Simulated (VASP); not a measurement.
# BeB15N15 (a cell with a defect) in VASP: notebook

The runs below take BeB15N15 (a cell with a defect) through relaxation of the atoms, single point, with PBE, HSE06.

All numbers are computed with VASP 6.6.1; they aren't measurements. Logs are shortened: lines on timing, memory, paths and dates and some standing lists are left out, and cuts for length are marked.

### 1 The cell of the first run

The cell holds a defect, 31 atoms: a = 6.277 Å, b = 6.277 Å, c = 6.277 Å, α = 109.47°, β = 109.47°, γ = 109.47°.

### 2 Relaxation of the atoms, PBE

Contents of INCAR:

```
PREC = Accurate
ENCUT = 520
EDIFF = 1E-6
ISMEAR = 0
SIGMA = 0.01
LREAL = Auto
LASPH = True
NELM = 80
ALGO = Normal
ISIF = 2
LWAVE = False
LCHARG = False
GGA = PE
IBRION = 2
NSW = 100
EDIFFG = -0.03
```

Contents of KPOINTS:

```
Automatic mesh
0
Gamma
  1 1 1
  0.25 0.25 0.25
```

Contents of POSCAR:

```
BeB15N15
1.0
   -3.6241103800      3.6241103800     -3.6241103800
    3.6241103800      3.6241103800      3.6241103800
    3.6241103800     -3.6241103800     -3.6241103800
B Be N
15 1 15
Direct
    0.0000000000      0.0000000000      0.0000000000
    0.0000000000      0.2500000000      0.7500000000
    0.0000000000      0.5000000000      0.5000000000
    0.0000000000      0.7500000000      0.2500000000
    0.2500000000      0.0000000000      0.7500000000
    0.2500000000      0.5000000000      0.2500000000
    0.2500000000      0.7500000000      0.0000000000
    0.5000000000      0.0000000000      0.5000000000
    0.5000000000      0.2500000000      0.2500000000
    0.5000000000      0.5000000000      0.0000000000
    0.5000000000      0.7500000000      0.7500000000
    0.7500000000      0.0000000000      0.2500000000
    0.7500000000      0.2500000000      0.0000000000
    0.7500000000      0.5000000000      0.7500000000
    0.7500000000      0.7500000000      0.5000000000
    0.2500000000      0.2500000000      0.5000000000
    0.0000000000      0.2500000000      0.0000000000
    0.0000000000      0.5000000000      0.7500000000
    0.0000000000      0.7500000000      0.5000000000
    0.2500000000      0.0000000000      0.0000000000
    0.2500000000      0.2500000000      0.7500000000
    0.2500000000      0.5000000000      0.5000000000
    0.2500000000      0.7500000000      0.2500000000
    0.5000000000      0.0000000000      0.7500000000
    0.5000000000      0.2500000000      0.5000000000
    0.5000000000      0.5000000000      0.2500000000
    0.5000000000      0.7500000000      0.0000000000
    0.7500000000      0.0000000000      0.5000000000
    0.7500000000      0.2500000000      0.2500000000
    0.7500000000      0.5000000000      0.0000000000
    0.7500000000      0.7500000000      0.7500000000
```

Potentials or basis: VASP PAW PBE potentials, release 64 (B, Be, N).

Launch:

```sh
> cat potpaw_PBE.64/B/POTCAR potpaw_PBE.64/Be/POTCAR potpaw_PBE.64/N/POTCAR > POTCAR
> mpirun -np 1 vasp_std > vasp.out
```

OUTCAR:

```text
PREC = Accurate
   ENCUT = 520
   EDIFF = 1E-6
   ISMEAR = 0
   LREAL = Auto
   LASPH = True
   NELM = 80
   ISIF = 2
   GGA = PE
   IBRION = 2
   NSW = 100
   EDIFFG = -0.03

 ion  position               nearest neighbor table
   1  0.000  0.000  0.000-  17 1.57  20 1.57  31 1.57
   2  0.000  0.250  0.750-  17 1.57  18 1.57  21 1.57  28 1.57
   3  0.000  0.500  0.500-  18 1.57  19 1.57  22 1.57  29 1.57
   4  0.000  0.750  0.250-  19 1.57  23 1.57  30 1.57
   5  0.250  0.000  0.750-  19 1.57  20 1.57  21 1.57  24 1.57
   6  0.250  0.500  0.250-  17 1.57  22 1.57  23 1.57  26 1.57
   7  0.250  0.750  0.000-  18 1.57  20 1.57  23 1.57  27 1.57
   8  0.500  0.000  0.500-  23 1.57  24 1.57  25 1.57  28 1.57
   9  0.500  0.250  0.250-  20 1.57  25 1.57  26 1.57  29 1.57
  10  0.500  0.500  0.000-  21 1.57  26 1.57  27 1.57  30 1.57
  11  0.500  0.750  0.750-  22 1.57  24 1.57  27 1.57  31 1.57
  12  0.750  0.000  0.250-  27 1.57  28 1.57  29 1.57
  13  0.750  0.250  0.000-  17 1.57  24 1.57  29 1.57  30 1.57
  14  0.750  0.500  0.750-  18 1.57  25 1.57  30 1.57  31 1.57
  15  0.750  0.750  0.500-  19 1.57  26 1.57  28 1.57  31 1.57
  16  0.250  0.250  0.500-  21 1.57  22 1.57  25 1.57
  17  0.000  0.250  0.000-   1 1.57   2 1.57   6 1.57  13 1.57
  18  0.000  0.500  0.750-   2 1.57   3 1.57   7 1.57  14 1.57
  19  0.000  0.750  0.500-   3 1.57   4 1.57   5 1.57  15 1.57
  20  0.250  0.000  0.000-   1 1.57   5 1.57   7 1.57   9 1.57
  21  0.250  0.250  0.750-   2 1.57   5 1.57  10 1.57  16 1.57
  22  0.250  0.500  0.500-   3 1.57   6 1.57  11 1.57  16 1.57
  23  0.250  0.750  0.250-   4 1.57   6 1.57   7 1.57   8 1.57
  24  0.500  0.000  0.750-   5 1.57   8 1.57  11 1.57  13 1.57
  25  0.500  0.250  0.500-   8 1.57   9 1.57  14 1.57  16 1.57
  26  0.500  0.500  0.250-   6 1.57   9 1.57  10 1.57  15 1.57
  27  0.500  0.750  0.000-   7 1.57  10 1.57  11 1.57  12 1.57
  28  0.750  0.000  0.500-   2 1.57   8 1.57  12 1.57  15 1.57
  29  0.750  0.250  0.250-   3 1.57   9 1.57  12 1.57  13 1.57
  30  0.750  0.500  0.000-   4 1.57  10 1.57  13 1.57  14 1.57
  31  0.750  0.750  0.750-   1 1.57  11 1.57  14 1.57  15 1.57

  LATTYP: Found a body centered cubic cell.
 ALAT       =     7.2482207600

  Lattice vectors:

 A1 = (  -3.6241103800,   3.6241103800,  -3.6241103800)
 A2 = (   3.6241103800,   3.6241103800,   3.6241103800)
 A3 = (   3.6241103800,  -3.6241103800,  -3.6241103800)

Analysis of symmetry for initial positions (statically):
=====================================================================
 Subroutine PRICEL returns:
 Original cell was already a primitive cell.

 Routine SETGRP: Setting up the symmetry group for a
 body centered cubic supercell.

 Subroutine GETGRP returns: Found  6 space group operations
 (whereof  2 operations were pure point group operations)
 out of a pool of 48 trial point group operations.

The static configuration has the point symmetry C_1h.
 The point group associated with its full space group is C_3v.

Analysis of symmetry for dynamics (positions and initial velocities):
=====================================================================
 Subroutine PRICEL returns:
 Original cell was already a primitive cell.

 Routine SETGRP: Setting up the symmetry group for a
 body centered cubic supercell.

 Subroutine GETGRP returns: Found  6 space group operations
 (whereof  2 operations were pure point group operations)
 out of a pool of 48 trial point group operations.

The dynamic configuration has the point symmetry C_1h.
 The point group associated with its full space group is C_3v.

 Subroutine INISYM returns: Found  6 space group operations
 (whereof  2 operations are pure point group operations),
 and found     1 'primitive' translations

----------------------------------------------------------------------------------------

                                     Primitive cell

  volume of cell :     190.3988

  direct lattice vectors                    reciprocal lattice vectors
    -3.624110380  3.624110380 -3.624110380     0.000000000  0.137964893 -0.137964893
     3.624110380  3.624110380  3.624110380     0.137964893  0.137964893  0.000000000
[... 84 lines left out ...]
     0.137964893  0.137964893  0.000000000     0.000000000  1.000000000  0.000000000
     0.137964893  0.000000000 -0.137964893     0.000000000  0.000000000  1.000000000

  Length of vectors
     0.195111823  0.195111823  0.195111823

  Shift w.r.t. Gamma in fractional coordinates (k-lattice)
     0.250000000  0.250000000  0.250000000

 Subroutine IBZKPT returns following result:
 ===========================================

 Found      1 irreducible k-points:

 Following reciprocal coordinates:
            Coordinates               Weight
  0.250000  0.250000  0.250000      2.000000
   k-points           NKPTS =      1   k-points in BZ     NKDIM =      1   number of bands    NBANDS=     77
   number of dos      NEDOS =    301   number of ions     NIONS =     31
   total plane-waves  NPLWV = 110592
   dimension x,y,z NGX =    48 NGY =   48 NGZ =   48
   dimension x,y,z NGXF=    96 NGYF=   96 NGZF=   96
   ions per type =              15   1  15
   NGX,Y,Z   is equivalent  to a cutoff of  12.71, 12.71, 12.71 a.u.
   NGXF,Y,Z  is equivalent  to a cutoff of  25.42, 25.42, 25.42 a.u.
 SYSTEM =  unknown system
   PREC   = accura    normal or accurate (medium, high low for compatibility)
   ISTART =      0    job   : 0-new  1-cont  2-samecut
   ICHARG =      2    charge: 1-file 2-atom 10-const
   ISPIN  =      1    spin polarized calculation?
   LNONCOLLINEAR =      F non collinear calculations
   LSORBIT =      F    spin-orbit coupling
   LASPH  =      T    aspherical Exc in radial PAW
   ENCUT  =  520.0 eV  38.22 Ry    6.18 a.u.  11.67 11.67 11.67*2*pi/ulx,y,z
   NELM   =     80;   NELMIN=  2; NELMDL= -5     # of ELM steps
   EDIFF  = 0.1E-05   stopping-criterion for ELM
   LREAL  =      T    real-space projection
   EDIFFG = -.3E-01   stopping-criterion for IOM
   NSW    =    100    number of steps for IOM
   IBRION =      2    ionic relax: 0-MD 1-quasi-New 2-CG
   NFREE  =      1    steps in history (QN), initial steepest desc. (CG)
   ISIF   =      2    stress and relaxation
   ISYM   =      2    0-nonsym 1-usesym 2-fastsym
   POTIM  = 0.5000    time-step for ionic-motion
   TEBEG  =    0.0;   TEEND  =   0.0 temperature during run
   PSTRESS=    0.0 pullay stress
   NELECT =     122.0000    total number of electrons
   NUPDOWN=      -1.0000    fix difference up-down
   EMIN   =  10.00;   EMAX   =-10.00  energy-range for DOS
   EFERMI =   0.00;   METHOD = LEGACY
   ISMEAR =     0;   SIGMA  =   0.01  broadening in eV -4-tet -1-fermi 0-gaus
   EFERMI_NEDOS =   21; number of points for ismear=-14 and -15
   IALGO  =     38    algorithm
   IMIX   =      4    mixing-type and parameters
     AMIX     =   0.40;   BMIX     =  1.00
     AMIX_MAG =   1.60;   BMIX_MAG =  1.00
  volume/ion in A,a.u.               =       6.14        41.45
  Fermi-wavevector in a.u.,A,eV,Ry     =   1.411367  2.667097 27.102226  1.991957
  Thomas-Fermi vector in A             =   2.533226
   LORBIT       =      0    0 simple, 1 ext, 2 COOP (PROOUT), +10 PAW based schemes
   GGA     = PE    functional components
   LHFCALC =     F    Hartree Fock is set to
   AEXX    =    0.0000 exact exchange contribution
   IVDW    =     0    specifies the selected vdW correction
   LEPSILON=     F    determine dielectric tensor
   LRPA    =     F    only Hartree local field effects (RPA)
 conjugate gradient relaxation of ions
 non-spin polarized calculation
 Gauss-broadening in eV      SIGMA  =   0.01
  energy-cutoff  :      520.00
  volume of cell :      190.40
 maximum number of plane-waves:      5072
 NGX is ok and might be reduce to    48
   NGX = 23   NGY = 23   NGZ = 23

--------------------------------------- Ionic step        1  -------------------------------------------

 number of electron     122.0000036 magnetization

 Free energy of the ion-electron system (eV)
  ---------------------------------------------------
  ext. energy  EPLUGINS =         0.00000000
  ---------------------------------------------------
  free energy    TOTEN  =      -261.79305902 eV

  energy without entropy =     -261.79305902  energy(sigma->0) =     -261.79305902

------------------------ aborting loop because EDIFF is reached ----------------------------------------

  FORCE on cell =-STRESS in cart. coord.  units (eV):
  Direction    XX          YY          ZZ          XY          YZ          ZX
  --------------------------------------------------------------------------------------
  -------------------------------------------------------------------------------------
  Total       -0.0408320     -0.0408320     -0.0408320     -1.3349806      1.3349806      1.3349806
  in kB       -0.3435952     -0.3435952     -0.3435952    -11.2336603     11.2336603     11.2336603
  external PRESSURE =      -0.3435952 kB  Pullay stress =       0.0000000 kB
[... 176 lines left out ...]
  FREE ENERGIE OF THE ION-ELECTRON SYSTEM (eV)
  ---------------------------------------------------
  free  energy   TOTEN  =      -262.3515770583 eV

  energy  without entropy=     -262.3515770583  energy(sigma->0) =     -262.35157706

[... ionic steps 4 to 7 ...]

--------------------------------------- Ionic step        8  -------------------------------------------

 number of electron     122.0000017 magnetization

------------------------ aborting loop because EDIFF is reached ----------------------------------------
[... 125 lines left out ...]
--------------------------------------- Ionic step       10  -------------------------------------------

 number of electron     122.0000018 magnetization

 Free energy of the ion-electron system (eV)
  ---------------------------------------------------
  ext. energy  EPLUGINS =         0.00000000
  ---------------------------------------------------
  free energy    TOTEN  =      -262.41454566 eV

  energy without entropy =     -262.41454566  energy(sigma->0) =     -262.41454566

 E-fermi :   6.6668     XC(G=0): -12.5642

 val. band max:        6.5875545155   @ k =   0.2500   0.2500   0.2500
 cond. band min:      11.4426376636   @ k =   0.2500   0.2500   0.2500
 fundamental gap:      4.8550831481
 Fermi energy:         6.6667858668

 k-point     1 :       0.2500    0.2500    0.2500
  band No.  band energies     occupation
      1     -11.7662      2.00000
      2     -11.7662      2.00000
      3     -11.6370      2.00000
      4     -11.0088      2.00000
      5      -8.7281      2.00000
      6      -8.7281      2.00000
[... 65 lines left out ...]
     72      15.0111      0.00000
     73      15.2344      0.00000
 [bands above 73 left out]

------------------------ aborting loop because EDIFF is reached ----------------------------------------

  FORCE on cell =-STRESS in cart. coord.  units (eV):
  Direction    XX          YY          ZZ          XY          YZ          ZX
  --------------------------------------------------------------------------------------
  -------------------------------------------------------------------------------------
  Total        1.5944840      1.5944840      1.5944840     -1.3759929      1.3759929      1.3759929
  in kB       13.4173423     13.4173423     13.4173423    -11.5787727     11.5787727     11.5787727
  external PRESSURE =      13.4173423 kB  Pullay stress =       0.0000000 kB
[... 46 lines left out ...]
  FREE ENERGIE OF THE ION-ELECTRON SYSTEM (eV)
  ---------------------------------------------------
  free  energy   TOTEN  =      -262.4145456593 eV

  energy  without entropy=     -262.4145456593  energy(sigma->0) =     -262.41454566

 reached required accuracy - stopping structural energy minimisation
```

Wall time 5.4 min (1 thread of Intel Xeon Platinum 8488C (Sapphire Rapids), shared host); peak memory 0.34 GiB.

Results:

| Property | Result |
| --- | --- |
| Free energy | -262.4145 eV |
| Energy gained by relaxing | 20.0 meV/atom |
| Ionic steps | 10 |
| Pressure after relaxing | 1.3 GPa |
| Largest force after relaxing | 0.022 eV/Å |
| Band gap on the k mesh | 4.86 eV |

Forces in eV/Å, atoms in the order of the input:
```
B    0.003  0.005 -0.003
B    0.005 -0.006  0.005
B    0.005 -0.005  0.006
B    0.003  0.003 -0.005
B   -0.005 -0.006 -0.005
B   -0.005  0.005  0.006
B    0.009  0.002 -0.002
B   -0.006 -0.005 -0.005
B   -0.006  0.005  0.005
B    0.004  0.003 -0.004
B    0.004  0.004 -0.003
B    0.005  0.003 -0.003
B    0.002  0.002 -0.009
B    0.003  0.004 -0.004
B    0.002  0.009 -0.002
Be  -0.013 -0.013  0.013
N   -0.002 -0.002  0.003
N    0.006  0.002 -0.002
N   -0.002 -0.003  0.002
N   -0.003 -0.002  0.002
N    0.002  0.005 -0.002
N    0.002  0.002 -0.005
N   -0.003 -0.002  0.002
N    0.002  0.002 -0.006
N    0.005  0.002 -0.002
N    0.002  0.006 -0.002
N   -0.008 -0.001  0.001
N   -0.002 -0.003  0.002
N   -0.002 -0.002  0.003
N   -0.001 -0.001  0.008
N   -0.001 -0.008  0.001
```

Step by step:
| step | energy change (eV) | largest force (eV/Å) | pressure (GPa) |
| --- | --- | --- | --- |
| 1 | 0.0000 | 2.9417 | -0.03 |
| 2 | 0.1649 | 3.3058 | 3.30 |
| 3 | -0.5585 | 0.5042 | 0.74 |
| 4 | -0.5982 | 0.4480 | 1.24 |
| 5 | -0.6109 | 0.2363 | 1.06 |
| 6 | -0.6197 | 0.1017 | 1.34 |
| 7 | -0.6206 | 0.0612 | 1.27 |
| 8 | -0.6213 | 0.0311 | 1.30 |
| 9 | -0.6213 | 0.0344 | 1.31 |
| 10 | -0.6215 | 0.0223 | 1.34 |

Final structure:
```cif
data_structure
_symmetry_space_group_name_H-M 'P 1'
_symmetry_Int_Tables_number 1
_cell_length_a 6.2771
_cell_length_b 6.2771
_cell_length_c 6.2771
_cell_angle_alpha 109.471
_cell_angle_beta 109.471
_cell_angle_gamma 109.471
_cell_volume 190.40
loop_
_atom_site_label
_atom_site_type_symbol
_atom_site_fract_x
_atom_site_fract_y
_atom_site_fract_z
_atom_site_occupancy
B1 B 0.99809 0.99809 0.98889 1
B2 B 0.00326 0.24984 0.75090 1
B3 B 0.00326 0.50090 0.49984 1
B4 B 0.99809 0.73889 0.24809 1
B5 B 0.24984 0.00326 0.75090 1
B6 B 0.24984 0.50090 0.25326 1
B7 B 0.24858 0.75013 0.00013 1
B8 B 0.50090 0.00326 0.49984 1
B9 B 0.50090 0.24984 0.25326 1
B10 B 0.49755 0.49755 0.99954 1
B11 B 0.49755 0.74954 0.74755 1
B12 B 0.73889 0.99809 0.24809 1
B13 B 0.75013 0.24858 0.00013 1
B14 B 0.74954 0.49755 0.74755 1
B15 B 0.75013 0.75013 0.49858 1
Be1 Be 0.24690 0.24690 0.49690 1
N1 N 0.99881 0.24851 0.00314 1
N2 N 0.00267 0.50122 0.75122 1
N3 N 0.99881 0.75314 0.49851 1
N4 N 0.24851 0.99881 0.00314 1
N5 N 0.24829 0.24829 0.76039 1
N6 N 0.24829 0.51039 0.49829 1
N7 N 0.24851 0.75314 0.24881 1
N8 N 0.50122 0.00267 0.75122 1
N9 N 0.51039 0.24829 0.49829 1
N10 N 0.50122 0.50122 0.25267 1
N11 N 0.50206 0.75074 0.00074 1
N12 N 0.75314 0.99881 0.49851 1
N13 N 0.75314 0.24851 0.24881 1
N14 N 0.75074 0.50206 0.00074 1
N15 N 0.75074 0.75074 0.75206 1
```

Caveat: the k points lie up to 1.23 Å⁻¹ apart, too coarse for converged energies, forces and pressures.

[end of part 1 of 3]
